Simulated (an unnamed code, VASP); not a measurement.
# Cross-check of CdCl2 between VASP and the unnamed code

Wanted: the spread between two codes on one cell, functional and k mesh. The structure shown is the end of the VASP relaxation below.

Main program and level: unnamed code; plane waves, with VASP 6.6.1 beside it; single point at PBEsol and band structure at PBEsol.

## 1. The structure

The cell holds 6 atoms: 4 Cl and 2 Cd. Its edges and angles: a = 3.850 Å, b = 3.850 Å, c = 23.730 Å, α = 90.0°, β = 90.0°, γ = 120.0°. It derives from CdCl2. As first built, before any earlier steps moved the atoms (in the runner's words): kind sheets cut from a layered crystal; sheets 2. Vacuum lies along c.

Coordinates:

```xyz
6
Lattice="3.8500 0.0000 0.0000 -1.9250 3.3342 0.0000 0.0000 0.0000 23.7300" Properties=species:S:1:pos:R:3
Cl    0.0000    0.0000   16.1956
Cl    1.9250    1.1114   13.3669
Cl    0.0000    2.2228   10.3631
Cl    0.0000    0.0000    7.5344
Cd    0.0000    2.2228   14.7781
Cd    1.9250    1.1114    8.9519
```

## 2. VASP: relaxation, PBEsol

This run makes the geometry at which the two programs are then compared.

Lines of VASP's logs that name or quote its potential files are left out.

File INCAR:

```
SYSTEM = CdCl2
PREC = Normal
ENCUT = 300
EDIFF = 1E-05
NELM = 120
ISMEAR = 0
SIGMA = 0.05
LREAL = .FALSE.
ALGO = Fast
GGA = PS
NBANDS = 32
LORBIT = 11
LWAVE = .FALSE.
LCHARG = .FALSE.
KPAR = 2
IBRION = 2
NSW = 40
ISIF = 2
EDIFFG = -0.03
POTIM = 0.4
MAXMIX = 40
IDIPOL = 3
LDIPOL = .TRUE.
DIPOL = 0.5 0.5 0.5
```

File POSCAR:

```
CdCl2
1.0
    3.8500000000      0.0000000000      0.0000000000
   -1.9250000000      3.3341978050      0.0000000000
    0.0000000000      0.0000000000     23.7300000000
Cl Cd
4 2
Direct
    0.0000000000      0.0000000000      0.6839443740
    0.6666666670      0.3333333330      0.5613147910
    0.3333333330      0.6666666670      0.4386852090
    0.0000000000      0.0000000000      0.3160556260
    0.3333333330      0.6666666670      0.6226295830
    0.6666666670      0.3333333330      0.3773704170
```

File KPOINTS:

```
Automatic mesh
0
Gamma
9 9 1
0 0 0
```

The projector-augmented-wave data sets are Cl and Cd (PBE family, release 64).

Run with:

```bash
mpirun -np 2 vasp_std
```

Numbers of over 12 decimals in the logs are rounded to 6 here.

Output:

```text
[banner, memory and clock lines left out]
running    2 mpi-ranks, on    1 nodes
 distrk:  each k-point on    1 cores,    2 groups
 distr:  one band on    1 cores,    1 groups

 POSCAR found type information on POSCAR ClCd
 POSCAR found :  2 types and       6 ions
|                                                                             |
|               ----> ADVICE to this user running VASP <----                  |
|                                                                             |
|     You enforced a specific xc type in the INCAR file but a different       |
|     [... a line on the potential file left out ...]
|     I HOPE YOU KNOW WHAT YOU ARE DOING!                                     |
|                                                                             |

 LDA part: xc-table for (Slater+PW92), standard interpolation
 POSCAR, INCAR and KPOINTS ok, starting setup
 FFT: planning ... GRIDC
 FFT: planning ... GRID_SOFT
 FFT: planning ... GRID
 WAVECAR not read
 entering main loop
       N       E                     dE             d eps       ncg     rms          rms(c)
DAV:   1     0.330404564775E+03    0.33040E+03   -0.17302E+04   848   0.867E+02
DAV:   2     0.159771243432E+02   -0.31443E+03   -0.30626E+03  1016   0.254E+02
DAV:   3    -0.172713024187E+02   -0.33248E+02   -0.33088E+02   848   0.807E+01
DAV:   4    -0.179466954658E+02   -0.67539E+00   -0.67350E+00   912   0.129E+01
DAV:   5    -0.179629495625E+02   -0.16254E-01   -0.16249E-01   928   0.199E+00    0.113E+01
RMM:   6    -0.168913439343E+02    0.10716E+01   -0.22076E+00   768   0.660E+00    0.951E+00
RMM:   7    -0.168284612464E+02    0.62883E-01   -0.11382E+00   768   0.375E+00    0.265E+00
RMM:   8    -0.167974468083E+02    0.31014E-01   -0.10863E-01   768   0.165E+00    0.797E-01
RMM:   9    -0.167990061106E+02   -0.15593E-02   -0.30021E-02   768   0.807E-01    0.287E-01
RMM:  10    -0.167990207428E+02   -0.14632E-04   -0.27526E-03   771   0.308E-01    0.177E-01
RMM:  11    -0.167998253800E+02   -0.80464E-03   -0.25205E-03   768   0.226E-01    0.133E-01
RMM:  12    -0.167996370239E+02    0.18836E-03   -0.48695E-04   768   0.116E-01    0.442E-02
RMM:  13    -0.167996971924E+02   -0.60169E-04   -0.16611E-04   706   0.572E-02    0.177E-02
RMM:  14    -0.167998886144E+02   -0.19142E-03   -0.12919E-04   632   0.411E-02    0.132E-02
RMM:  15    -0.167999083014E+02   -0.19687E-04   -0.29904E-05   544   0.208E-02    0.182E-02
RMM:  16    -0.167999111020E+02   -0.28006E-05   -0.16090E-05   475   0.133E-02
   1 F= -.16799911E+02 E0= -.16799911E+02  d E =-.167999E+02
[...]
2 F= -.16807332E+02 E0= -.16807332E+02  d E =-.742110E-02
[...]
3 F= -.16814322E+02 E0= -.16814322E+02  d E =-.144106E-01
[...]
4 F= -.16817838E+02 E0= -.16817838E+02  d E =-.179267E-01
[...]
5 F= -.16818372E+02 E0= -.16818372E+02  d E =-.184609E-01
[...]
6 F= -.16818303E+02 E0= -.16818303E+02  d E =-.183918E-01
 curvature:  -2.12 expect dE=-0.441E-03 dE for cont linesearch -0.114E-04
 ZBRENT: accuracy reached
 trial: gam= 0.05048 g(F)=  0.208E-03 g(S)=  0.000E+00 ort =-0.211E-03 (trialstep = 0.171E+01)
 search vector abs. value=  0.208E-03
 bond charge predicted
       N       E                     dE             d eps       ncg     rms          rms(c)
DAV:   1    -0.168184807924E+02   -0.16902E-03   -0.23063E-01   848   0.227E+00    0.804E-02
RMM:   2    -0.168188858999E+02   -0.40511E-03   -0.23878E-03   768   0.244E-01    0.322E-01
RMM:   3    -0.168188938855E+02   -0.79857E-05   -0.12692E-03   768   0.160E-01    0.110E-01
RMM:   4    -0.168185388619E+02    0.35502E-03   -0.73910E-04   768   0.998E-02    0.112E-01
RMM:   5    -0.168185632907E+02   -0.24429E-04   -0.89343E-04   745   0.977E-02    0.142E-01
RMM:   6    -0.168185744572E+02   -0.11167E-04   -0.12329E-04   603   0.548E-02    0.125E-01
RMM:   7    -0.168185590945E+02    0.15363E-04   -0.15140E-05   458   0.218E-02    0.927E-02
RMM:   8    -0.168185407124E+02    0.18382E-04   -0.33158E-05   574   0.199E-02    0.725E-02
RMM:   9    -0.168185405459E+02    0.16647E-06   -0.60270E-05   589   0.243E-02
   7 F= -.16818541E+02 E0= -.16818541E+02  d E =-.237630E-03
 trial-energy change:   -0.000238  1 .order   -0.000232   -0.000337   -0.000128
 step:   2.7571(harm=  2.7571)  dis= 0.00544  next Energy=   -16.818575 (dE=-0.272E-03)
 reached required accuracy - stopping structural energy minimisation
```

From OUTCAR (step 2):

```text
ion  position               nearest neighbor table
   1  0.000  0.000  0.684-   5 2.66   5 2.66   5 2.66
   2  0.667  0.333  0.561-   5 2.66   5 2.66   5 2.66
   3  0.333  0.667  0.439-   6 2.66   6 2.66   6 2.66
   4  0.000  0.000  0.316-   6 2.66   6 2.66   6 2.66
   5  0.333  0.667  0.623-   1 2.66   1 2.66   1 2.66   2 2.66   2 2.66   2 2.66
   6  0.667  0.333  0.377-   4 2.66   4 2.66   4 2.66   3 2.66   3 2.66   3 2.66

  LATTYP: Found a hexagonal cell.
 ALAT       =     3.8500000000
 C/A-ratio  =     6.1636363636

 Subroutine GETGRP returns: Found 12 space group operations
 (whereof 12 operations were pure point group operations)

The static configuration has the point symmetry D_3d.

 Found     12 irreducible k-points:

   k-points           NKPTS =     12   k-points in BZ     NKDIM =     12   number of bands    NBANDS=     32

   dimension x,y,z NGX =    16 NGY =   16 NGZ =  108
   dimension x,y,z NGXF=    32 NGYF=   32 NGZF=  216

   ENCUT  =  300.0 eV  22.05 Ry    4.70 a.u.   5.44  5.44 33.51*2*pi/ulx,y,z

   NELECT =      52.0000    total number of electrons

 k-points in reciprocal lattice and weights: Automatic mesh
   0.00000000  0.00000000  0.00000000       0.012
   0.11111111 -0.00000000  0.00000000       0.074
   0.22222222  0.00000000  0.00000000       0.074
   0.33333333  0.00000000  0.00000000       0.074
   0.44444444  0.00000000  0.00000000       0.074
   0.11111111  0.11111111  0.00000000       0.074
   0.22222222  0.11111111  0.00000000       0.148
   0.33333333  0.11111111  0.00000000       0.148
   0.44444444  0.11111111  0.00000000       0.074
   0.22222222  0.22222222  0.00000000       0.074
   0.33333333  0.22222222  0.00000000       0.148
   0.33333333  0.33333333  0.00000000       0.025

 dipolmoment           0.000000      0.000000      0.000000 electrons x Angstroem

 average (electrostatic) potential at core
       1 -97.9095       2 -97.9390       3 -97.9390       4 -97.9095       5 -43.3460
       6 -43.3460

 E-fermi :  -4.0257

 k-point     1 :       0.0000    0.0000    0.0000
  band No.  band energies     occupation
    ...
     22      -4.6359      2.00000
     23      -4.3256      2.00000
     24      -4.3253      2.00000
     25      -4.2751      2.00000
     26      -4.2747      2.00000
     27      -0.5506      0.00000
     28      -0.0114      0.00000
     29       1.8299      0.00000
     30       1.8450      0.00000
     31       3.3454      0.00000
    ...

 k-point     2 :       0.1111   -0.0000    0.0000
  band No.  band energies     occupation
    ...
     22      -4.6653      2.00000
     23      -4.5512      2.00000
     24      -4.4746      2.00000
     25      -4.3431      2.00000
     26      -4.2812      2.00000
     27      -0.1755      0.00000
     28       0.2431      0.00000
     29       2.2313      0.00000
     30       2.2651      0.00000
     31       3.4649      0.00000
    ...

 k-point     3 :       0.2222    0.0000    0.0000
  band No.  band energies     occupation
    ...
     22      -4.9948      2.00000
     23      -4.8805      2.00000
     24      -4.4310      2.00000
     25      -4.3724      2.00000
     26      -4.2878      2.00000
     27       0.4966      0.00000
     28       0.6471      0.00000
     29       2.6817      0.00000
     30       2.9745      0.00000
     31       3.7435      0.00000
    ...

  Total       -0.4670403     -0.4670403     -0.0650397      0.0000000      0.0000000      0.0000000
  in kB       -2.4564908     -2.4564909     -0.3420892      0.0000000      0.0000000      0.0000000
  external PRESSURE =      -1.7516903 kB  Pullay stress =       0.0000000 kB

  energy-cutoff  :      300.00
  volume of cell :      304.61
      direct lattice vectors                 reciprocal lattice vectors
     3.850000000  0.000000000  0.000000000     0.259740260  0.149961109  0.000000000
    -1.925000000  3.334197805  0.000000000     0.000000000  0.299922218  0.000000000
     0.000000000  0.000000000 23.730000000     0.000000000  0.000000000  0.042140750

 POSITION                                       TOTAL-FORCE (eV/Angst)
 -----------------------------------------------------------------------------------
      0.00000      0.00000     16.19559        -0.000000     -0.000000      0.019089
      1.92500      1.11140     13.36688         0.000000     -0.000000      0.003763
     -0.00000      2.22280     10.36312        -0.000000      0.000000     -0.003763
      0.00000      0.00000      7.53441        -0.000000      0.000000     -0.019089
     -0.00000      2.22280     14.77811        -0.000000     -0.000000      0.021234
      1.92500      1.11140      8.95189        -0.000000      0.000000     -0.021234
 -----------------------------------------------------------------------------------
    total drift:                                0.000000     -0.000000      0.000000

  FREE ENERGIE OF THE ION-ELECTRON SYSTEM (eV)
  ---------------------------------------------------
  free  energy   TOTEN  =       -16.8185405459 eV

  energy  without entropy=      -16.8185405459  energy(sigma->0) =      -16.81854055

 reached required accuracy - stopping structural energy minimisation

 vacuum level on the upper side and lower side of the slab         3.365         3.365

 total charge
# of ion       s       p       d       tot
------------------------------------------
    1        1.593   3.486   0.000   5.079
    2        1.593   3.485   0.000   5.078
    3        1.593   3.485   0.000   5.078
    4        1.593   3.486   0.000   5.079
    5        0.337   0.249   9.588  10.175
    6        0.337   0.249   9.588  10.175
--------------------------------------------------
tot          7.046  14.440  19.177  40.663

[... 3 further parts left out ...]
```

The gap is read on the k-mesh alone, so it is an upper bound where the band edges lie off the mesh.

## 3. The unnamed code: single point, PBEsol

The unnamed code runs on its default PAW (the set named soft_2) files.

The same cell, functional, mesh and smearing now go to the unnamed code, which takes its cutoff from its data sets.

File input.yaml:

```yaml
crystal:
  lattice:
    - [3.85, 0.0, 0.0]
    - [-1.925, 3.33419781, 0.0]
    - [0.0, 0.0, 23.73]
  atoms:
    - { symbol: Cl, position: [0.0, 0.0, 0.68249429] }
    - { symbol: Cl, position: [0.66666667, 0.33333333, 0.56329023] }
    - { symbol: Cl, position: [0.33333333, 0.66666667, 0.43670977] }
    - { symbol: Cl, position: [0.0, 0.0, 0.31750571] }
    - { symbol: Cd, position: [0.33333333, 0.66666667, 0.62276055] }
    - { symbol: Cd, position: [0.66666667, 0.33333333, 0.37723945] }
hamiltonian:
  xc: pbesol
  pseudopotentials: { kind: paw }
kpoints:
  mp_grid: { grid: [9, 9, 1] }
scf:
  occupations: { method: gaussian, width: 0.05 }
  n_extra_bands: 5
efield:
  axis: 3
  dipole_correction: true
  ramp_width: 0.04
output:
  forces: true
  eigenvalues: true
```

Run with:

```bash
dft run input.yaml --threads 4 --pin off --max-ram 9216MiB --backend cpu --events-out ev --progress --plain --runs-dir out
```

Output:

```text
scf.n_extra_bands = 5 over 34 filled bands (N_el = 68.0): the run solves 39 bands
Engine: dft, x86_64-unknown-linux-gnu
Pseudopotentials: kind: paw
Pseudopotential: Cl, paw, valence charge 7, recommended cutoff 420 eV (normal), Cl.paw
Pseudopotential: Cd, paw, valence charge 20, recommended cutoff 420 eV (normal), Cd.paw
Functional definition: PBEsol
  exchange = pbesol_x
  correlation = pbesol_c
Crystal: 6 atoms, lattice volume = 304.614 Å³
Basis set: ecut = 420 eV, 5971 PW (Γ), exchange–correlation on 54×54×320 points (8 copies of the dense FFT grid, shifted against one another)
Bands: 39, of which v1, the nominal top of the filled ones, is band 34 counted from 1 (33 counted from 0)
Symmetry: 6 space group operations
k-points: 12 of 81 (time reversal used)
Non-local potential: Cl, projectors of the file, l = 0: 2, l = 1: 2, l = 2: 2
Non-local potential: Cd, projectors of the file, l = 0: 3, l = 1: 2, l = 2: 2, l = 3: 1
PAW form: soft (Blöchl's): semilocal exchange-correlation on the pseudo side does not see the compensation charge
PAW frozen core: Cl, regenerated for the run's functional, and the local potential with it (the file was generated under x = pbe(κ = 0.804, μ = 0.219515), c = pbe(β = 0.066725))
PAW frozen core: Cd, regenerated for the run's functional, and the local potential with it (the file was generated under x = pbe(κ = 0.804, μ = 0.219515), c = pbe(β = 0.066725))
PAW one-centre angular grid: Cl, 110 points (default); XC on 64 Gauss nodes
PAW one-centre angular grid: Cd, 590 points (default); XC on 64 Gauss nodes
Initial density: superposition of atomic densities (neutral atoms: chi_scale 0, normalization atom), corrected by the library's trained network
Initial wavefunctions: pseudopotential atomic-orbital guess
Functional: x = pbesol(κ = 0.804, μ = 0.123457), c = pbesol(β = 0.046)
SCF iter   1: F=—  HF=-20617.879059 eV  |F-HF|=—  |Δ(HF+E_count)|=         —  Δρ=3.50e-3  dr2=4.73e-2  ethr=1.77e-3  p=0.000 e·Å  D=6.56e-14 V/Å  ΔV_dip=-0.00 eV  dr2_dipole=1.64e-10  V_vac-E_F(+/−)=6.14/6.14 eV  ⟨swp⟩=13.0  Hψ=2538  notcnv=0
efield: sawtooth ramp at fractional position 0.9800 (placed from the atoms, in the widest stretch of the axis that holds none; the zero of the levels goes with the place), width 0.0400; the density the first Hamiltonian is built on has a dipole p = 0.000 e·Å; the dipole correction subtracts the counter field D = 6.56e-14 V/Å, which shifts the + side's vacuum level by -0.00 eV against the − side's; the planar-averaged density in the ramp window peaks in size at 7.6e-6 e/Å³
preconditioner: auto → Resta (q_TF=auto, 2.125 Å⁻¹)  ε∞=2.8  [insulator: Δε(μ)=3.677 eV  Ē_g=11.590 eV  σ=0.050 eV  W_gap=1.00  n_scr=58 (ndim 8)  ℏωp=15.3 eV  f_vac=0.531  D(μ)=0.00/eV (n_scr^D=0)  ε∞_Penn≈2.8  vacuum switching on, ρ_ref=9.7e-3 e/Å³]
SCF iter   2: F=—  HF=-20617.866209 eV  |F-HF|=—  |Δ(HF+E_count)|=   1.28e-2  Δρ=1.23e-3  dr2=6.04e-3  ethr=6.96e-5  p=-0.000 e·Å  D=-9.79e-7 V/Å  ΔV_dip=0.00 eV  dr2_dipole=3.42e-10  V_vac-E_F(+/−)=6.13/6.13 eV  ⟨swp⟩=2.5  Hψ=913  notcnv=0  defer=12
SCF iter   3: F=—  HF=-20617.864917 eV  |F-HF|=—  |Δ(HF+E_count)|=   1.29e-3  Δρ=3.45e-4  dr2=2.96e-4  ethr=8.88e-6  p=0.000 e·Å  D=5.23e-6 V/Å  ΔV_dip=-0.00 eV  dr2_dipole=4.06e-10  V_vac-E_F(+/−)=6.10/6.10 eV  ⟨swp⟩=2.0  Hψ=613  notcnv=0  defer=12
SCF iter   4: F=—  HF=-20617.864942 eV  |F-HF|=—  |Δ(HF+E_count)|=   2.56e-5  Δρ=1.36e-4  dr2=5.60e-5  ethr=4.36e-7  p=-0.000 e·Å  D=-8.84e-7 V/Å  ΔV_dip=0.00 eV  dr2_dipole=6.72e-11  V_vac-E_F(+/−)=6.09/6.09 eV  ⟨swp⟩=2.0  Hψ=720  notcnv=0  defer=12
SCF iter   5: F=—  HF=-20617.865036 eV  |F-HF|=—  |Δ(HF+E_count)|=   9.33e-5  Δρ=2.48e-5  dr2=3.13e-6  ethr=8.23e-8  p=0.000 e·Å  D=4.17e-7 V/Å  ΔV_dip=-0.00 eV  dr2_dipole=1.92e-12  V_vac-E_F(+/−)=6.08/6.08 eV  ⟨swp⟩=2.2  Hψ=713  notcnv=0  defer=12
SCF iter   6: F=—  HF=-20617.865038 eV  |F-HF|=—  |Δ(HF+E_count)|=   2.61e-6  Δρ=7.76e-6  dr2=2.15e-7  ethr=4.60e-9  p=-0.000 e·Å  D=-4.59e-7 V/Å  ΔV_dip=0.00 eV  dr2_dipole=6.14e-12  V_vac-E_F(+/−)=6.08/6.08 eV  ⟨swp⟩=2.0  Hψ=768  notcnv=0  defer=12
SCF iter   7: F=-20617.865038 eV  HF=-20617.865038 eV  |F-HF|=3.82e-9  |Δ(HF+E_count)|=   8.02e-8  Δρ=1.39e-6  dr2=1.09e-8  ethr=1.47e-10  p=0.000 e·Å  D=5.83e-7 V/Å  ΔV_dip=-0.00 eV  dr2_dipole=9.59e-12  V_vac-E_F(+/−)=6.08/6.08 eV  ⟨swp⟩=14.2  Hψ=2103  notcnv=0
SCF 1 converged in 7 iterations: F = -20617.865038 eV  dr2 = 1.09e-8
  greatest PAW one-centre occupation: 1.000 electrons in one spin orbital (limit 2), on the Cd atom at site 5 (counted from 0), in its partial waves of l = 0
SCF converged after 7 iterations
Free energy (F): -20617.865038 eV
Harris-Foulkes:  -20617.865038 eV  (|F-HF|=3.82e-9)
Internal energy: -20617.865038 eV  (E = F + TS)
E sigma→0 (E₀):  -20617.865038 eV
Fermi energy:    -0.358938 eV
Dipole field:    D = -0.000003 V/Å  (p = -0.000005 e·Å, saw-weighted, corrected)
Work function:   Φ+ = 6.0804 eV   Φ− = 6.0803 eV
Levels:          The Fermi level and band energies are counted from a zero that moves with the ramp; work functions are not
--- Per-component energies (eV) ---
  E_band       = -1542.489800
  E_kinetic    = 1650.835711
  E_local      = -48757.500231  (includes V_loc(G=0)·N_el)
  E_nonlocal   = 193.107343
  E_hartree    = 23684.280388
  E_xc         = -771.744770
  E_vxc        = -923.469064  (∫ρ·V_xc dr)
  E_paw        = -10598.385836  (= ΣΔE_a)
  E_vpaw       = -1074.030478  (= ΣTr[D̂ρ^β])
  E_aug_tail   = 0.000399  (compensation charges beyond the density's cutoff)
  E_efield     = 0.000000  (sawtooth field / dipole correction)
  E_vefield    = 0.000000  (∫n·V_field dr)
  E_ewald      = 13980.544309
  E_core_change = 0.997648  (= ΣΔE_core)
  E_smearing   = -0.000000  (= −TS)
  E_closure    = 0.000000  (closes the sum)
  Σ components = -20617.865038   (vs F -20617.865038, Δ=0.00e0)
--- Forces (eV/Å), atoms counted from 1 ---
  atom   1  Cl     0.00000000    -0.00000000    -0.03238140
  atom   2  Cl     0.00000000     0.00000000     0.05372842
  atom   3  Cl     0.00000000    -0.00000000    -0.05372388
  atom   4  Cl    -0.00000000     0.00000000     0.03238657
  atom   5  Cd     0.00000000     0.00000000     0.02266841
  atom   6  Cd    -0.00000000    -0.00000000    -0.02267888
  max |Σ_I F_I| component: 7.55e-7 eV/Å
--- Band table (eV; the first three rows and the last of 12) ---
  k-point 0: bands = [... 30 lower, -2.2771, -2.2771, -2.2266, -2.2266, 1.5083, 2.0455, 3.8625, 3.8861, ... 1 higher]
  k-point 1: bands = [... 30 lower, -2.5044, -2.4296, -2.2957, -2.2340, 1.8827, 2.2998, 4.2634, 4.3035, ... 1 higher]
  k-point 2: bands = [... 30 lower, -2.8360, -2.3868, -2.3257, -2.2415, 2.5530, 2.7022, 4.7138, 5.0069, ... 1 higher]
  k-point 11: bands = [... 30 lower, -2.5842, -2.5104, -2.5104, -2.4311, 3.1803, 3.1803, 6.0991, 6.2738, ... 1 higher]
```

The job ended after 2.6 s (4 threads of Intel Xeon Platinum 8488C (Sapphire Rapids), shared host; peak memory 0.69 GiB; 9.3 s of CPU time).

The column dr2 measures how far the density is from self-consistency, as an energy; F and HF (Harris–Foulkes) agree once it is small.

## 4. Differences

Known differences besides the potentials themselves: the data sets hold 68 valence electrons in the unnamed code (default PAW (the set named soft_2) files) and 52 in VASP; the cutoff is 420 eV in the unnamed code and 300 eV in VASP (PREC = Normal); the unnamed code makes its cores anew for this functional, VASP keeps those of its PBE data sets; VASP leaves aspherical gradient terms in its spheres out (LASPH is not set), the unnamed code keeps them. Total energies have different zeros and are not compared.

The two programs side by side:

```tsv
quantity	unnamed code	VASP	difference
gap on the k mesh (eV)	3.735	3.724	+0.011
```

At this near-relaxed geometry the largest component of a force difference is 51 meV/Å. A gap on the mesh is an upper bound, since the band edges may lie between its points. VASP's last cycles still show a density residual of 7e-03, so its state may not be settled.

## 5. Further runs

Further runs change the set-up of one program: the unnamed code's method, potentials or start, or VASP's data sets, cutoff or form of LDA. The table gives the unnamed code less VASP for each quantity, since a change that brings one quantity closer may part another.

```tsv
run	r.m.s. force difference (meV/Å)	gap on the k mesh (eV)
as above	24	0.011
cores kept as stored	23	0.012
The unnamed code's larger PAW set (cutoff 900 eV)	23	0.012
norm-conserving potentials (cutoff 1388 eV)	22	0.013
```

Wall times of the further runs, in the table's order: the unnamed code 2.8 s, the unnamed code 12 s and the unnamed code 17 s, on 4 threads of Intel Xeon Platinum 8488C (Sapphire Rapids), shared host.

(Part 1 of 2 ends here.)

[Lines on the potential files, build, host, timing and source positions are cut from VASP's logs without a mark.]

[Logs are printed without paths, hosts, clocks, repeated set-up lines and the standing remarks that a program may print on its own settings, such as how far it seeks lower states.]

[Hosts, paths, dates, database ids (printed as entryN), source tags and the programs' standing remarks are cut or masked in the printed files.]
